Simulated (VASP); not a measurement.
# CsGdO3 (Pm-3m) in VASP: single point with PBEsol

Aim: the single point of CsGdO3 with PBEsol.

Program: VASP 6.6.1. These are calculated values, not measurements. Logs are shortened: lines on timing, memory, paths and dates and some standing lists are left out, and cuts for length are marked.

## 1. The cell of the first run

The structure is cubic, space group Pm-3m (No. 221). Conventional cell: a = 4.545 Å, b = 4.545 Å, c = 4.545 Å, α = 90.00°, β = 90.00°, γ = 90.00°. Cs (site symmetry m-3m) has 12 O at 3.21 Å and 8 Gd at 3.94 Å within 4.2 Å. Within 3.0 Å of Gd (site symmetry m-3m) lie 6 O at 2.27 Å. O (site symmetry 4/mmm) has 2 Gd at 2.27 Å within 3.0 Å.

## 2. Single point, PBEsol, collinear spin, ferromagnetic start

Contents of INCAR:

```
SYSTEM = CsGdO3
  PREC = Accurate
  ENCUT = 520
  EDIFF = 1E-7
  ISMEAR = 1
  SIGMA = 0.15
  LREAL = .False.
  LASPH = .True.
  NELM = 150
  ALGO = Normal
  ISIF = 2
  LWAVE = .False.
  LCHARG = .False.
  ISPIN = 2
  MAGMOM = 0 9.1 0 0 0
  LORBIT = 11
  LMAXMIX = 6
  GGA = PS
  NBANDS = 34
```

Contents of KPOINTS:

```
regular mesh
0
Gamma
  4 4 4
  0 0 0
```

Contents of POSCAR:

```
CsGdO3
1.0
    4.5454550000      0.0000000000      0.0000000000
    0.0000000000      4.5454550000      0.0000000000
    0.0000000000      0.0000000000      4.5454550000
Cs Gd O
1 1 3
Direct
    0.0000000000      0.0000000000      0.0000000000
    0.5000000000      0.5000000000      0.5000000000
    0.5000000000      0.5000000000      0.0000000000
    0.5000000000      0.0000000000      0.5000000000
    0.0000000000      0.5000000000      0.5000000000
```

Potentials or basis: VASP PAW PBE potentials, release 64 (Cs_sv, Gd, O).

The run is started by

```console
> cat potpaw_PBE.64/Cs_sv/POTCAR potpaw_PBE.64/Gd/POTCAR potpaw_PBE.64/O/POTCAR > POTCAR
> mpirun -np 1 vasp_std > vasp.out
```

OUTCAR:

```text
SYSTEM = CsGdO3
   PREC = Accurate
   ENCUT = 520
   EDIFF = 1E-7
   ISMEAR = 1
   LREAL = .False.
   LASPH = .True.
   NELM = 150
   ISIF = 2
   ISPIN = 2
   LORBIT = 11
   GGA = PS

 ion  position               nearest neighbor table
   1  0.000  0.000  0.000-
   2  0.500  0.500  0.500-   3 2.27   4 2.27   5 2.27   3 2.27   4 2.27   5 2.27
   3  0.500  0.500  0.000-   2 2.27   2 2.27
   4  0.500  0.000  0.500-   2 2.27   2 2.27
   5  0.000  0.500  0.500-   2 2.27   2 2.27

  LATTYP: Found a simple cubic cell.
 ALAT       =     4.5454550000

  Lattice vectors:

 A1 = (   4.5454550000,   0.0000000000,   0.0000000000)
 A2 = (   0.0000000000,   4.5454550000,   0.0000000000)
 A3 = (   0.0000000000,   0.0000000000,   4.5454550000)

Analysis of symmetry for initial positions (statically):
=====================================================================
 Subroutine PRICEL returns:
 Original cell was already a primitive cell.

 Routine SETGRP: Setting up the symmetry group for a
 simple cubic supercell.

 Subroutine GETGRP returns: Found 48 space group operations
[... 9 lines left out ...]

 Routine SETGRP: Setting up the symmetry group for a
 simple cubic supercell.

 Subroutine GETGRP returns: Found 48 space group operations
 (whereof 48 operations were pure point group operations)
 out of a pool of 48 trial point group operations.

The dynamic configuration has the point symmetry O_h .

Analysis of structural, dynamic, and magnetic symmetry:
=====================================================================
 Subroutine PRICEL returns:
 Original cell was already a primitive cell.

 Routine SETGRP: Setting up the symmetry group for a
 simple cubic supercell.

 Subroutine GETGRP returns: Found 48 space group operations
 (whereof 48 operations were pure point group operations)
 out of a pool of 48 trial point group operations.

The overall configuration has the point symmetry O_h .

 Subroutine INISYM returns: Found 48 space group operations
[... 5 lines left out ...]
                                     Primitive cell

  volume of cell :      93.9144

  direct lattice vectors                    reciprocal lattice vectors
     4.545455000  0.000000000  0.000000000     0.219999978  0.000000000  0.000000000
     0.000000000  4.545455000  0.000000000     0.000000000  0.219999978  0.000000000
     0.000000000  0.000000000  4.545455000     0.000000000  0.000000000  0.219999978

  length of vectors
     4.545455000  4.545455000  4.545455000     0.219999978  0.219999978  0.219999978

  position of ions in fractional coordinates (direct lattice)
     0.000000000  0.000000000  0.000000000
     0.500000000  0.500000000  0.500000000
     0.500000000  0.500000000  0.000000000
     0.500000000  0.000000000  0.500000000
     0.000000000  0.500000000  0.500000000

  ion indices of the primitive-cell ions
   primitive index   ion index
                 1           1
                 2           2
                 3           3
                 4           4
                 5           5

----------------------------------------------------------------------------------------

 KPOINTS: regular mesh

Automatic generation of k-mesh.
 Grid dimensions read from file:
 generate k-points for:    4    4    4

 Generating k-lattice:

  Cartesian coordinates                     Fractional coordinates (reciprocal lattice)
     0.054999995  0.000000000  0.000000000     0.250000000  0.000000000  0.000000000
     0.000000000  0.054999995  0.000000000     0.000000000  0.250000000  0.000000000
     0.000000000  0.000000000  0.054999995     0.000000000  0.000000000  0.250000000

  Length of vectors
     0.054999995  0.054999995  0.054999995

  Shift w.r.t. Gamma in fractional coordinates (k-lattice)
     0.000000000  0.000000000  0.000000000

 Subroutine IBZKPT returns following result:
 ===========================================

 Found     10 irreducible k-points:

 Following reciprocal coordinates:
            Coordinates               Weight
  0.000000  0.000000  0.000000      1.000000
  0.250000  0.000000  0.000000      6.000000
  0.500000  0.000000  0.000000      3.000000
  0.250000  0.250000  0.000000     12.000000
  0.500000  0.250000  0.000000     12.000000
  0.500000  0.500000  0.000000      3.000000
  0.250000  0.250000  0.250000      8.000000
  0.500000  0.250000  0.250000     12.000000
  0.500000  0.500000  0.250000      6.000000
  0.500000  0.500000  0.500000      1.000000
   k-points           NKPTS =     10   k-points in BZ     NKDIM =     10   number of bands    NBANDS=     34
   number of dos      NEDOS =    301   number of ions     NIONS =      5
   total plane-waves  NPLWV =  46656
   dimension x,y,z NGX =    36 NGY =   36 NGZ =   36
   dimension x,y,z NGXF=    72 NGYF=   72 NGZF=   72
   ions per type =               1   1   3
   NGX,Y,Z   is equivalent  to a cutoff of  13.17, 13.17, 13.17 a.u.
   NGXF,Y,Z  is equivalent  to a cutoff of  26.33, 26.33, 26.33 a.u.
 SYSTEM =  CsGdO3
   PREC   = accura    normal or accurate (medium, high low for compatibility)
   ISTART =      0    job   : 0-new  1-cont  2-samecut
   ICHARG =      2    charge: 1-file 2-atom 10-const
   ISPIN  =      2    spin polarized calculation?
   LNONCOLLINEAR =      F non collinear calculations
   LSORBIT =      F    spin-orbit coupling
   LASPH  =      T    aspherical Exc in radial PAW
   ENCUT  =  520.0 eV  38.22 Ry    6.18 a.u.   8.45  8.45  8.45*2*pi/ulx,y,z
   NELM   =    150;   NELMIN=  2; NELMDL= -5     # of ELM steps
   EDIFF  = 0.1E-06   stopping-criterion for ELM
   LREAL  =      F    real-space projection
   EDIFFG = 0.1E-05   stopping-criterion for IOM
   NSW    =      0    number of steps for IOM
   IBRION =     -1    ionic relax: 0-MD 1-quasi-New 2-CG
   NFREE  =      0    steps in history (QN), initial steepest desc. (CG)
   ISIF   =      2    stress and relaxation
   ISYM   =      2    0-nonsym 1-usesym 2-fastsym
   POTIM  = 0.5000    time-step for ionic-motion
   TEBEG  =    0.0;   TEEND  =   0.0 temperature during run
   PSTRESS=    0.0 pullay stress
   NELECT =      45.0000    total number of electrons
   NUPDOWN=      -1.0000    fix difference up-down
   EMIN   =  10.00;   EMAX   =-10.00  energy-range for DOS
   EFERMI =   0.00;   METHOD = LEGACY
   ISMEAR =     1;   SIGMA  =   0.15  broadening in eV -4-tet -1-fermi 0-gaus
   EFERMI_NEDOS =   21; number of points for ismear=-14 and -15
   IALGO  =     38    algorithm
   IMIX   =      4    mixing-type and parameters
     AMIX     =   0.40;   BMIX     =  1.00
     AMIX_MAG =   1.60;   BMIX_MAG =  1.00
  volume/ion in A,a.u.               =      18.78       126.75
  Fermi-wavevector in a.u.,A,eV,Ry     =   1.281057  2.420846 22.328602  1.641106
  Thomas-Fermi vector in A             =   2.413449
   LORBIT       =     11    0 simple, 1 ext, 2 COOP (PROOUT), +10 PAW based schemes
   GGA     = PS    functional components
   LHFCALC =     F    Hartree Fock is set to
   AEXX    =    0.0000 exact exchange contribution
   IVDW    =     0    specifies the selected vdW correction
   LEPSILON=     F    determine dielectric tensor
   LRPA    =     F    only Hartree local field effects (RPA)
 spin polarized calculation
 Methfessel and Paxton  Order N= 1 SIGMA  =   0.15
  energy-cutoff  :      520.00
  volume of cell :       93.91
 maximum number of plane-waves:      2560
 NGX is ok and might be reduce to    36
   NGX = 17   NGY = 17   NGZ = 17

 number of electron      45.0000011 magnetization       4.9998794

 Free energy of the ion-electron system (eV)
  ---------------------------------------------------
  ext. energy  EPLUGINS =         0.00000000
  ---------------------------------------------------
  free energy    TOTEN  =       -38.12407981 eV

  energy without entropy =      -38.11373470  energy(sigma->0) =      -38.12063144

 E-fermi :   0.2670     XC(G=0): -10.0145

 val. band max:        0.2663579893   @ k =   0.2500   0.2500   0.2500
 cond. band min:       0.3037474082   @ k =   0.5000   0.2500   0.2500
 fundamental gap:      0.0373894189
 Fermi energy:         0.2670167754

 spin component 1

 k-point     1 :       0.0000    0.0000    0.0000
  band No.  band energies     occupation
      1     -42.0629      1.00000
      2     -19.5617      1.00000
      3     -19.5617      1.00000
      4     -19.5617      1.00000
      5     -18.6908      1.00000
      6     -15.0974      1.00000
[... 26 lines left out ...]
     33       6.5741      0.00000
     34       9.2299      0.00000

 k-point     2 :       0.2500    0.0000    0.0000
  band No.  band energies     occupation
      1     -42.0617      1.00000
      2     -19.8286      1.00000
      3     -19.5583      1.00000
      4     -19.5583      1.00000
      5     -18.6231      1.00000
      6     -15.1317      1.00000
[... 26 lines left out ...]
     33       7.5171      0.00000
     34       9.1622      0.00000

 k-point     3 :       0.5000    0.0000    0.0000
  band No.  band energies     occupation
      1     -42.0605      1.00000
      2     -20.0480      1.00000
      3     -19.5549      1.00000
      4     -19.5549      1.00000
      5     -18.5707      1.00000
      6     -15.1892      1.00000
[... 26 lines left out ...]
     33       8.8505      0.00000
     34       8.9897      0.00000
[... 186 lines left out ...]
 k-point     9 :       0.5000    0.5000    0.2500
  band No.  band energies     occupation
      1     -42.0571      1.00000
      2     -20.0085      1.00000
      3     -20.0085      1.00000
      4     -19.7938      1.00000
      5     -18.5610      1.00000
      6     -14.5289      1.00000
[... 26 lines left out ...]
     33       9.1704      0.00000
     34       9.6451      0.00000

 k-point    10 :       0.5000    0.5000    0.5000
  band No.  band energies     occupation
      1     -42.0559      1.00000
      2     -20.0039      1.00000
      3     -20.0039      1.00000
      4     -20.0039      1.00000
      5     -18.5459      1.00000
      6     -13.9786      1.00000
[... 26 lines left out ...]
     33       8.3188      0.00000
     34      11.1783      0.00000
 Fermi energy:         0.2670167754

 spin component 2

 k-point     1 :       0.0000    0.0000    0.0000
  band No.  band energies     occupation
      1     -39.0584      1.00000
      2     -18.7183      1.00000
      3     -17.5251      1.00000
      4     -17.5251      1.00000
      5     -17.5251      1.00000
      6     -15.9500      1.00000
[... 26 lines left out ...]
     33       6.5896      0.00000
     34      10.1847      0.00000

 k-point     2 :       0.2500    0.0000    0.0000
  band No.  band energies     occupation
      1     -39.0564      1.00000
      2     -18.7626      1.00000
      3     -18.1127      1.00000
      4     -17.5197      1.00000
      5     -17.5197      1.00000
      6     -16.0056      1.00000
[... 26 lines left out ...]
     33       7.5573      0.00000
     34      10.0869      0.00000

 k-point     3 :       0.5000    0.0000    0.0000
  band No.  band energies     occupation
      1     -39.0544      1.00000
      2     -18.9081      1.00000
      3     -18.3276      1.00000
      4     -17.5142      1.00000
      5     -17.5142      1.00000
      6     -16.0677      1.00000
[... 26 lines left out ...]
     33       9.1168      0.00000
     34       9.7440      0.00000
[... 186 lines left out ...]
 k-point     9 :       0.5000    0.5000    0.2500
  band No.  band energies     occupation
      1     -39.0484      1.00000
      2     -18.6293      1.00000
      3     -18.6293      1.00000
      4     -18.5665      1.00000
      5     -18.2096      1.00000
      6     -14.9386      1.00000
[... 26 lines left out ...]
     33       9.4794      0.00000
     34       9.7344      0.00000

 k-point    10 :       0.5000    0.5000    0.5000
  band No.  band energies     occupation
      1     -39.0464      1.00000
      2     -18.6220      1.00000
      3     -18.6220      1.00000
      4     -18.6220      1.00000
      5     -18.5513      1.00000
      6     -14.1358      1.00000
[... 26 lines left out ...]
     33       8.9037      0.00000
     34      11.2893      0.00000

------------------------ aborting loop because EDIFF is reached ----------------------------------------

  FORCE on cell =-STRESS in cart. coord.  units (eV):
  Direction    XX          YY          ZZ          XY          YZ          ZX
  --------------------------------------------------------------------------------------
  -------------------------------------------------------------------------------------
  Total       -2.1902033     -2.1902033     -2.1902033     -0.0000000     -0.0000000     -0.0000000
  in kB      -37.3648228    -37.3648228    -37.3648228     -0.0000000     -0.0000000     -0.0000000
  external PRESSURE =     -37.3648228 kB  Pullay stress =       0.0000000 kB

 VOLUME and BASIS-vectors are now :
 -----------------------------------------------------------------------------
  energy-cutoff  :      520.00
  volume of cell :       93.91
      direct lattice vectors                 reciprocal lattice vectors
     4.545455000  0.000000000  0.000000000     0.219999978  0.000000000  0.000000000
     0.000000000  4.545455000  0.000000000     0.000000000  0.219999978  0.000000000
     0.000000000  0.000000000  4.545455000     0.000000000  0.000000000  0.219999978

 POSITION                                       TOTAL-FORCE (eV/Angst)
 -----------------------------------------------------------------------------------
      0.00000      0.00000      0.00000         0.000000      0.000000      0.000000
      2.27273      2.27273      2.27273         0.000000      0.000000      0.000000
      2.27273      2.27273      0.00000         0.000000      0.000000      0.000000
      2.27273      0.00000      2.27273         0.000000      0.000000      0.000000
      0.00000      2.27273      2.27273         0.000000      0.000000      0.000000
 -----------------------------------------------------------------------------------
    total drift:                                0.000000      0.000000      0.000000

  FREE ENERGIE OF THE ION-ELECTRON SYSTEM (eV)
  ---------------------------------------------------
  free  energy   TOTEN  =       -38.1240798072 eV

  energy  without entropy=      -38.1137347023  energy(sigma->0) =      -38.12063144

 total charge

# of ion       s       p       d       f       tot
--------------------------------------------------
    1        1.847   4.691   0.048   0.000   6.586
    2        2.036   5.634   0.523   6.966  15.159
    3        1.578   3.283   0.000   0.000   4.861
    4        1.578   3.283   0.000   0.000   4.861
    5        1.578   3.283   0.000   0.000   4.861
--------------------------------------------------
tot          8.616  20.172   0.571   6.966  36.326

 magnetization (x)

# of ion       s       p       d       f       tot
--------------------------------------------------
    1        0.001  -0.013   0.005   0.000  -0.008
    2        0.001  -0.096   0.079   6.652   6.637
    3       -0.007  -0.504   0.000   0.000  -0.512
    4       -0.007  -0.504   0.000   0.000  -0.512
    5       -0.007  -0.504   0.000   0.000  -0.512
--------------------------------------------------
tot         -0.020  -1.623   0.083   6.652   5.094
```

Wall time 7.9 min (1 thread of AMD EPYC 7R43 (Zen 3), shared host); peak memory 0.26 GiB.

Results:

```yaml
Free_energy: -38.1241 eV
Pressure: -3.7 GPa
Band_gap_on_the_k_mesh: zero (filled and empty bands overlap)
Net_moment: 5.00 μB per cell
Site_moments: Cs -0.01; Gd +6.64; O -0.51 μB
Valence_electrons_inside_the_program's_atomic_spheres: Cs 6.59; Gd 15.16; O 4.86
```

Levels at points of the mesh, in eV from the Fermi level:
Spin up:
| k point | band 21 | band 22 | band 23 | band 24 | band 25 | band 26 | band 27 | band 28 | band 29 | band 30 |
| --- | --- | --- | --- | --- | --- | --- | --- | --- | --- | --- |
| (0.00, 0.00, 0.00) | -0.44 | -0.17 | -0.17 | -0.17 | 0.56 | 0.56 | 0.56 | 4.94 | 4.94 | 4.94 |
| (0.50, 0.00, 0.00) | -0.73 | -0.72 | -0.72 | -0.67 | -0.46 | 0.42 | 0.42 | 5.30 | 6.84 | 6.84 |
| (0.50, 0.50, 0.00) | -2.14 | -1.19 | -1.19 | -0.05 | -0.05 | 0.20 | 0.25 | 6.64 | 6.64 | 7.31 |
| (0.50, 0.50, 0.50) | -2.13 | -1.13 | -1.13 | -1.13 | 0.28 | 0.28 | 0.28 | 7.36 | 7.36 | 7.36 |
Spin down:
| k point | band 17 | band 18 | band 19 | band 20 | band 21 | band 22 | band 23 | band 24 |
| --- | --- | --- | --- | --- | --- | --- | --- | --- |
| (0.00, 0.00, 0.00) | -1.10 | -0.99 | -0.99 | -0.99 | 3.00 | 3.18 | 3.18 | 3.18 |
| (0.50, 0.00, 0.00) | -1.46 | -1.46 | -1.00 | -1.00 | 2.98 | 3.06 | 3.06 | 3.14 |
| (0.50, 0.50, 0.00) | -1.10 | -1.10 | -1.01 | -0.72 | 3.00 | 3.00 | 3.01 | 3.01 |
| (0.50, 0.50, 0.50) | -1.72 | -0.70 | -0.70 | -0.70 | 2.98 | 2.99 | 2.99 | 2.99 |

Caveat: the PAW data sets were made with another functional, which shifts forces and pressure a little; spin-orbit coupling is left out, which moves the levels of the heavy elements; a cell with one magnetic atom can't hold antiferromagnetic order, which such compounds often take; without U or exact exchange the f levels are misplaced, which can shift volumes. The state reached can hang on the start; a lower one may exist.
